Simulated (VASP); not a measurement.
# SrTl (Pm-3m) in VASP: a series of runs, part 2 of 2

VASP 6.6.1.

## Step 4: Single point, r2SCAN

This run uses another cell than the first one, of 35.63 Å³/atom.

POSCAR

```
SrTl
1.0
    4.1456742500      0.0000000000      0.0000000000
    0.0000000000      4.1456742500      0.0000000000
    0.0000000000      0.0000000000      4.1456742500
Sr Tl
1 1
Direct
    0.0000000000      0.0000000000      0.0000000000
    0.5000000000      0.5000000000      0.5000000000
```

INCAR.step1

```
PREC = Accurate ; ENCUT = 520
ISMEAR = -1 ; SIGMA = 0.1
LREAL = F ; LASPH = T
NELM = 80 ; NBANDS = 18
GGA = PE ; ALGO = Normal
EDIFF = 1E-4 ; LWAVE = T
LCHARG = F
```

INCAR.step2

```
PREC = Accurate ; ENCUT = 520
EDIFF = 1E-6 ; ISMEAR = -1
SIGMA = 0.1 ; LREAL = F
LASPH = T ; NELM = 80
ALGO = Normal ; ISIF = 2
LWAVE = F ; LCHARG = F
METAGGA = R2SCAN ; LMIXTAU = T
NBANDS = 18 ; ISTART = 1
```

KPOINTS

```
regular mesh
0
Gamma
  8 8 8
```

Potentials or basis: VASP PAW PBE potentials, release 64 (Sr_sv, Tl_d).

Started as:

```console
> cat potpaw_PBE.64/Sr_sv/POTCAR potpaw_PBE.64/Tl_d/POTCAR > POTCAR
> cp INCAR.step1 INCAR
> mpirun -np 1 vasp_std > vasp.out
> cp INCAR.step2 INCAR
> mpirun -np 1 vasp_std > vasp.out
```

OUTCAR:

```text
PREC = Accurate
   ENCUT = 520
   EDIFF = 1E-6
   ISMEAR = -1
   LREAL = F
   LASPH = T
   NELM = 80
   ISIF = 2
   METAGGA = R2SCAN
   ISTART = 1

 ion  position               nearest neighbor table
   1  0.000  0.000  0.000-   2 3.59   2 3.59   2 3.59   2 3.59   2 3.59   2 3.59   2 3.59   2 3.59

   2  0.500  0.500  0.500-   1 3.59   1 3.59   1 3.59   1 3.59   1 3.59   1 3.59   1 3.59   1 3.59

  LATTYP: Found a simple cubic cell.
 ALAT       =     4.1456742500

  Lattice vectors:

 A1 = (   4.1456742500,   0.0000000000,   0.0000000000)
 A2 = (   0.0000000000,   4.1456742500,   0.0000000000)
 A3 = (   0.0000000000,   0.0000000000,   4.1456742500)

Analysis of symmetry for initial positions (statically):
=====================================================================
 Subroutine PRICEL returns:
 Original cell was already a primitive cell.

 Routine SETGRP: Setting up the symmetry group for a
 simple cubic supercell.

 Subroutine GETGRP returns: Found 48 space group operations
 (whereof 48 operations were pure point group operations)
 out of a pool of 48 trial point group operations.
[... 154 lines left out ...]

 Free energy of the ion-electron system (eV)
  ---------------------------------------------------
  ext. energy  EPLUGINS =         0.00000000
  ---------------------------------------------------
  free energy    TOTEN  =       -69.31821128 eV

  energy without entropy =      -69.27285785  energy(sigma->0) =      -69.29553457

 E-fermi :   3.8938     XC(G=0):  -9.5370

 val. band max:        3.8837026730   @ k =   0.2500   0.2500   0.2500
 cond. band min:       3.9479538176   @ k =   0.3750   0.2500   0.1250
 fundamental gap:      0.0642511446
 Fermi energy:         3.8938178161

 k-point     1 :       0.0000    0.0000    0.0000
  band No.  band energies     occupation
      1     -33.5802      2.00000
      2     -14.9082      2.00000
      3     -14.9082      2.00000
      4     -14.9082      2.00000
      5      -7.9555      2.00000
      6      -7.9555      2.00000
[... 481 lines left out ...]
      5      -7.9452      2.00000
      6      -7.9012      2.00000
[... 10 lines left out ...]
     17       9.9709      0.00000
     18      10.4892      0.00000

 [... further k-points ...]
[... 5 lines left out ...]
  --------------------------------------------------------------------------------------
  -------------------------------------------------------------------------------------
  Total       -0.6693415     -0.6693415     -0.6693415      0.0000000      0.0000000     -0.0000000
  in kB      -15.0512576    -15.0512576    -15.0512576      0.0000000      0.0000000     -0.0000000
  external PRESSURE =     -15.0512576 kB  Pullay stress =       0.0000000 kB

 VOLUME and BASIS-vectors are now :
 -----------------------------------------------------------------------------
  energy-cutoff  :      520.00
  volume of cell :       71.25
      direct lattice vectors                 reciprocal lattice vectors
     4.145674250  0.000000000  0.000000000     0.241215286  0.000000000  0.000000000
     0.000000000  4.145674250  0.000000000     0.000000000  0.241215286  0.000000000
     0.000000000  0.000000000  4.145674250     0.000000000  0.000000000  0.241215286

 POSITION                                       TOTAL-FORCE (eV/Angst)
 -----------------------------------------------------------------------------------
      0.00000      0.00000      0.00000         0.000000      0.000000      0.000000
      2.07284      2.07284      2.07284         0.000000      0.000000      0.000000
 -----------------------------------------------------------------------------------
    total drift:                                0.000000      0.000000     -0.000000

  FREE ENERGIE OF THE ION-ELECTRON SYSTEM (eV)
  ---------------------------------------------------
  free  energy   TOTEN  =       -69.3182112848 eV

  energy  without entropy=      -69.2728578475  energy(sigma->0) =      -69.29553457
```

OUTCAR.step1:

```text
PREC = Accurate
   ENCUT = 520
   ISMEAR = -1
   LREAL = F
   LASPH = T
   NELM = 80
[... 724 lines left out ...]
 -----------------------------------------------------------------------------------
      0.00000      0.00000      0.00000         0.000000      0.000000      0.000000
      2.07284      2.07284      2.07284         0.000000      0.000000      0.000000
 -----------------------------------------------------------------------------------
    total drift:                                0.000000      0.000000     -0.000000

  FREE ENERGIE OF THE ION-ELECTRON SYSTEM (eV)
  ---------------------------------------------------
  free  energy   TOTEN  =        -4.7436451004 eV

  energy  without entropy=       -4.6970214671  energy(sigma->0) =       -4.72033328
```

OSZICAR.step1:

```text
N       E                     dE             d eps       ncg     rms          rms(c)
DAV:   1     0.105828400362E+03    0.10583E+03   -0.11440E+04  1260   0.114E+03
DAV:   2    -0.140320061057E+01   -0.10723E+03   -0.10537E+03  1482   0.246E+02
DAV:   3    -0.473703600434E+01   -0.33338E+01   -0.33165E+01  2028   0.337E+01
DAV:   4    -0.479200035432E+01   -0.54964E-01   -0.54922E-01  1590   0.355E+00
DAV:   5    -0.479295409073E+01   -0.95374E-03   -0.95305E-03  1690   0.434E-01    0.147E+01
DAV:   6    -0.474931241770E+01    0.43642E-01   -0.11475E-01  1368   0.246E+00    0.818E+00
DAV:   7    -0.474428326158E+01    0.50292E-02   -0.60857E-02  1438   0.210E+00    0.709E-01
DAV:   8    -0.474347428794E+01    0.80897E-03   -0.11017E-02  1902   0.608E-01    0.110E-01
DAV:   9    -0.474359114081E+01   -0.11685E-03   -0.31234E-04  1150   0.995E-02    0.612E-02
DAV:  10    -0.474364510043E+01   -0.53960E-04   -0.36579E-05   818   0.435E-02
   1 F= -.47436451E+01 E0= -.47203333E+01  d E =-.466236E-01
```

Run time: 43 s. Hardware: 1 thread of Intel Xeon 6975P-C (Granite Rapids), shared host; peak memory 0.21 GiB.

What came out:

```
Free energy            : -69.3182 eV
Pressure               : -1.5 GPa
Band gap on the k mesh : zero (an odd number of electrons rules out a gap without spin polarisation)
```

Levels at points of the mesh, in eV from the Fermi level:
```
           k point  band 9  band 10  band 11  band 12  band 13  band 14  band 15  band 16
(0.00, 0.00, 0.00)  -11.75    -8.02     1.53     1.53     2.78     2.78     2.78     4.39
(0.50, 0.00, 0.00)  -11.71    -6.66    -2.86     1.75     1.75     1.99     5.22     5.95
(0.50, 0.50, 0.00)  -11.63    -6.16    -0.95    -0.95     1.25     3.89     3.89     4.58
(0.50, 0.50, 0.50)  -11.63    -4.97    -1.36    -1.36    -1.36     4.40     4.40     4.40
```

Caveat: the PAW data sets were made with another functional, which shifts forces and pressure a little; spin-orbit coupling is left out, which moves the levels of the heavy elements.

## Step 5: Relaxation of cell and atoms, r2SCAN

This run uses another cell than the first one, of 32.77 Å³/atom.

POSCAR

```
SrTl
1.0
    4.0320000000      0.0000000000      0.0000000000
    0.0000000000      4.0320000000      0.0000000000
    0.0000000000      0.0000000000      4.0320000000
Sr Tl
1 1
Direct
    0.0000000000      0.0000000000      0.0000000000
    0.5000000000      0.5000000000      0.5000000000
```

INCAR.step1

```
SYSTEM = SrTl
PREC = Accurate ; ENCUT = 600
ISMEAR = -1 ; SIGMA = 0.1
LREAL = .FALSE. ; LASPH = .TRUE.
NELM = 100 ; GGA = PE
ALGO = Normal ; EDIFF = 1E-4
LWAVE = .TRUE. ; LCHARG = .FALSE.
```

INCAR.step2

```
SYSTEM = SrTl
PREC = Accurate ; ENCUT = 600
EDIFF = 1E-6 ; ISMEAR = -1
SIGMA = 0.1 ; LREAL = .FALSE.
LASPH = .TRUE. ; NELM = 100
ALGO = Normal ; ISIF = 3
LWAVE = .FALSE. ; LCHARG = .FALSE.
METAGGA = R2SCAN ; LMIXTAU = .TRUE.
IBRION = 2 ; NSW = 80
EDIFFG = -0.01 ; ISTART = 1
```

KPOINTS

```
regular mesh
0
G
  8 8 8
  0 0 0
```

Potentials or basis: VASP PAW PBE potentials, release 64 (Sr_sv, Tl_d).

Started as:

```console
> cat potpaw_PBE.64/Sr_sv/POTCAR potpaw_PBE.64/Tl_d/POTCAR > POTCAR
> cp INCAR.step1 INCAR
> mpirun -np 1 vasp_std > vasp.out
> cp INCAR.step2 INCAR
> mpirun -np 1 vasp_std > vasp.out
```

OUTCAR:

```text
SYSTEM = SrTl
   PREC = Accurate
   ENCUT = 600
   EDIFF = 1E-6
   ISMEAR = -1
   LREAL = .FALSE.
   LASPH = .TRUE.
   NELM = 100
   ISIF = 3
   METAGGA = R2SCAN
   IBRION = 2
   NSW = 80
   EDIFFG = -0.01
   ISTART = 1

 ion  position               nearest neighbor table
   1  0.000  0.000  0.000-   2 3.49   2 3.49   2 3.49   2 3.49   2 3.49   2 3.49   2 3.49   2 3.49

   2  0.500  0.500  0.500-   1 3.49   1 3.49   1 3.49   1 3.49   1 3.49   1 3.49   1 3.49   1 3.49

  LATTYP: Found a simple cubic cell.
 ALAT       =     4.0320000000

  Lattice vectors:

 A1 = (   4.0320000000,   0.0000000000,   0.0000000000)
 A2 = (   0.0000000000,   4.0320000000,   0.0000000000)
 A3 = (   0.0000000000,   0.0000000000,   4.0320000000)

Analysis of symmetry for initial positions (statically):
=====================================================================
 Subroutine PRICEL returns:
 Original cell was already a primitive cell.

 Routine SETGRP: Setting up the symmetry group for a
 simple cubic supercell.

 Subroutine GETGRP returns: Found 48 space group operations
 (whereof 48 operations were pure point group operations)
 out of a pool of 48 trial point group operations.

The static configuration has the point symmetry O_h .

Analysis of symmetry for dynamics (positions and initial velocities):
=====================================================================
 Subroutine PRICEL returns:
 Original cell was already a primitive cell.

 Routine SETGRP: Setting up the symmetry group for a
 simple cubic supercell.

 Subroutine GETGRP returns: Found 48 space group operations
 (whereof 48 operations were pure point group operations)
 out of a pool of 48 trial point group operations.

The dynamic configuration has the point symmetry O_h .

 Subroutine INISYM returns: Found 48 space group operations
 (whereof 48 operations are pure point group operations),
 and found     1 'primitive' translations

----------------------------------------------------------------------------------------

                                     Primitive cell

  volume of cell :      65.5483

  direct lattice vectors                    reciprocal lattice vectors
     4.032000000  0.000000000  0.000000000     0.248015873  0.000000000  0.000000000
     0.000000000  4.032000000  0.000000000     0.000000000  0.248015873  0.000000000
     0.000000000  0.000000000  4.032000000     0.000000000  0.000000000  0.248015873

  length of vectors
     4.032000000  4.032000000  4.032000000     0.248015873  0.248015873  0.248015873

  position of ions in fractional coordinates (direct lattice)
     0.000000000  0.000000000  0.000000000
     0.500000000  0.500000000  0.500000000

  ion indices of the primitive-cell ions
   primitive index   ion index
                 1           1
                 2           2

[... 105 lines left out ...]
  volume of cell :       65.55
 maximum number of plane-waves:      2272
   NGX = 17   NGY = 17   NGZ = 17

--------------------------------------- Ionic step        1  -------------------------------------------

 number of electron      23.0000003 magnetization

 Free energy of the ion-electron system (eV)
  ---------------------------------------------------
  ext. energy  EPLUGINS =         0.00000000
  ---------------------------------------------------
  free energy    TOTEN  =       -69.33245776 eV

  energy without entropy =      -69.29037796  energy(sigma->0) =      -69.31141786

------------------------ aborting loop because EDIFF is reached ----------------------------------------

  FORCE on cell =-STRESS in cart. coord.  units (eV):
  Direction    XX          YY          ZZ          XY          YZ          ZX
  --------------------------------------------------------------------------------------
  -------------------------------------------------------------------------------------
  Total        0.3462922      0.3462922      0.3462922     -0.0000000      0.0000000     -0.0000000
  in kB        8.4643122      8.4643122      8.4643122     -0.0000000      0.0000000     -0.0000000
  external PRESSURE =       8.4643122 kB  Pullay stress =       0.0000000 kB

 VOLUME and BASIS-vectors are now :
 -----------------------------------------------------------------------------
  energy-cutoff  :      600.00
  volume of cell :       65.55
      direct lattice vectors                 reciprocal lattice vectors
     4.032000000  0.000000000  0.000000000     0.248015873  0.000000000  0.000000000
     0.000000000  4.032000000  0.000000000     0.000000000  0.248015873  0.000000000
     0.000000000  0.000000000  4.032000000     0.000000000  0.000000000  0.248015873

 POSITION                                       TOTAL-FORCE (eV/Angst)
 -----------------------------------------------------------------------------------
      0.00000      0.00000      0.00000         0.000000      0.000000      0.000000
      2.01600      2.01600      2.01600         0.000000      0.000000      0.000000
 -----------------------------------------------------------------------------------
    total drift:                                0.000000      0.000000     -0.000000

  FREE ENERGIE OF THE ION-ELECTRON SYSTEM (eV)
  ---------------------------------------------------
  free  energy   TOTEN  =       -69.3324577611 eV

  energy  without entropy=      -69.2903779642  energy(sigma->0) =      -69.31141786

--------------------------------------- Ionic step        2  -------------------------------------------

 number of electron      23.0000003 magnetization

 Free energy of the ion-electron system (eV)
  ---------------------------------------------------
  ext. energy  EPLUGINS =         0.00000000
  ---------------------------------------------------
  free energy    TOTEN  =       -69.33690070 eV

  energy without entropy =      -69.29379219  energy(sigma->0) =      -69.31534644

 E-fermi :   4.2692     XC(G=0):  -9.7973

 val. band max:        4.1695517935   @ k =   0.2500   0.2500   0.0000
 cond. band min:       4.3224075340   @ k =   0.3750   0.2500   0.1250
 fundamental gap:      0.1528557405
 Fermi energy:         4.2691803202

 k-point     1 :       0.0000    0.0000    0.0000
  band No.  band energies     occupation
      1     -33.0610      2.00000
      2     -14.3932      2.00000
      3     -14.3932      2.00000
      4     -14.3932      2.00000
      5      -7.6371      2.00000
      6      -7.6371      2.00000
      7      -7.5146      2.00000
      8      -7.5146      2.00000
      9      -7.5146      2.00000
     10      -3.9509      2.00000
     11       5.8013      0.00000
     12       5.8013      0.00000
     13       7.2137      0.00000
     14       7.2137      0.00000
[... 401 lines left out ...]
      2     -14.5556      2.00000
      3     -14.5250      2.00000
      4     -14.3875      2.00000
      5      -7.6186      2.00000
      6      -7.5663      2.00000
      7      -7.5624      2.00000
      8      -7.5356      2.00000
      9      -7.3979      2.00000
     10      -1.9407      2.00000
     11       2.8616      2.00000
     12       3.5852      1.99786
     13       6.2618      0.00000
     14       6.7655      0.00000
     15       8.2895      0.00000

 [... further k-points ...]
[... 5 lines left out ...]
  --------------------------------------------------------------------------------------
  -------------------------------------------------------------------------------------
  Total        0.0186849      0.0186849      0.0186849      0.0000000      0.0000000     -0.0000000
  in kB        0.4454536      0.4454536      0.4454536      0.0000000      0.0000000     -0.0000000
  external PRESSURE =       0.4454536 kB  Pullay stress =       0.0000000 kB

 VOLUME and BASIS-vectors are now :
 -----------------------------------------------------------------------------
  energy-cutoff  :      600.00
  volume of cell :       67.20
      direct lattice vectors                 reciprocal lattice vectors
     4.065679403  0.000000000 -0.000000000     0.245961351  0.000000000  0.000000000
    -0.000000000  4.065679403 -0.000000000    -0.000000000  0.245961351 -0.000000000
    -0.000000000  0.000000000  4.065679403     0.000000000  0.000000000  0.245961351

 POSITION                                       TOTAL-FORCE (eV/Angst)
 -----------------------------------------------------------------------------------
      0.00000      0.00000      0.00000         0.000000     -0.000000      0.000000
      2.03284      2.03284      2.03284        -0.000000      0.000000      0.000000
 -----------------------------------------------------------------------------------
    total drift:                                0.000000      0.000000     -0.000000

  FREE ENERGIE OF THE ION-ELECTRON SYSTEM (eV)
  ---------------------------------------------------
  free  energy   TOTEN  =       -69.3369007005 eV

  energy  without entropy=      -69.2937921880  energy(sigma->0) =      -69.31534644

 reached required accuracy - stopping structural energy minimisation
```

Wall time 72 s (1 thread of Intel Xeon 6975P-C (Granite Rapids), shared host); peak memory 0.22 GiB.

Results:

```
Free energy                           : -69.3369 eV
Relaxed volume                        : 33.60 Å³/atom
Relaxed cell                          : a = 4.066 Å, b = 4.066 Å, c = 4.066 Å, α = 90.00°, β = 90.00°, γ = 90.00°
Space group after relaxing (to 0.1 Å) : Pm-3m (No. 221)
Energy gained by relaxing             : 2.2 meV/atom
Ionic steps                           : 2
Pressure after relaxing               : 0.0 GPa
Band gap on the k mesh                : zero (an odd number of electrons rules out a gap without spin polarisation)
```

Step by step:
```csv
step,energy change (eV),largest force (eV/Å),pressure (GPa),volume (Å³)
1,0.0000,0.0000,0.85,65.55
2,-0.0044,0.0000,0.04,67.20
```

Final structure:
```
Sr Tl
1.0
     4.06568    0.00000    0.00000
     0.00000    4.06568    0.00000
     0.00000    0.00000    4.06568
Sr Tl
1 1
Cartesian
  0.0000 0.0000 0.0000
  2.0328 2.0328 2.0328
```

Levels at points of the mesh, in eV from the Fermi level:
```csv
k point,band 9,band 10,band 11,band 12,band 13,band 14,band 15
"(0.00, 0.00, 0.00)",-11.78,-8.22,1.53,1.53,2.94,2.94,2.94
"(0.50, 0.00, 0.00)",-11.74,-6.72,-2.98,1.78,1.78,1.98,5.40
"(0.50, 0.50, 0.00)",-11.65,-6.23,-0.95,-0.95,1.34,4.02,4.02
"(0.50, 0.50, 0.50)",-11.65,-4.91,-1.50,-1.50,-1.50,4.71,4.71
```

Caveat: the PAW data sets were made with another functional, which shifts forces and pressure a little; spin-orbit coupling is left out, which moves the levels of the heavy elements. Zero-point motion and thermal expansion aren't in these numbers.

## Step 6: Overview

```tsv
task	cell	cutoff (eV)	gap on the mesh (eV)	pressure (GPa)
single point	a = 4.093 Å, 2 atoms	520	none	-0.6
single point	a = 4.119 Å, 2 atoms	520	none	-1.1
single point	a = 4.146 Å, 2 atoms	520	none	-1.5
relaxation of cell and atoms	relaxed from a = 4.032 Å, 2 atoms	600	none	0.0
```

Alike in all rows: level r2SCAN; potentials or basis VASP PAW PBE potentials, release 64 (Sr_sv, Tl_d); no spin polarisation; k mesh 8 × 8 × 8; smearing fermi-dirac 0.1 eV.

Caveats: the PAW data sets were made with another functional, which shifts forces and pressure a little; spin-orbit coupling is left out, which moves the levels of the heavy elements.

Total energies depend on the potentials used, so only differences within one code and one set of settings carry meaning.
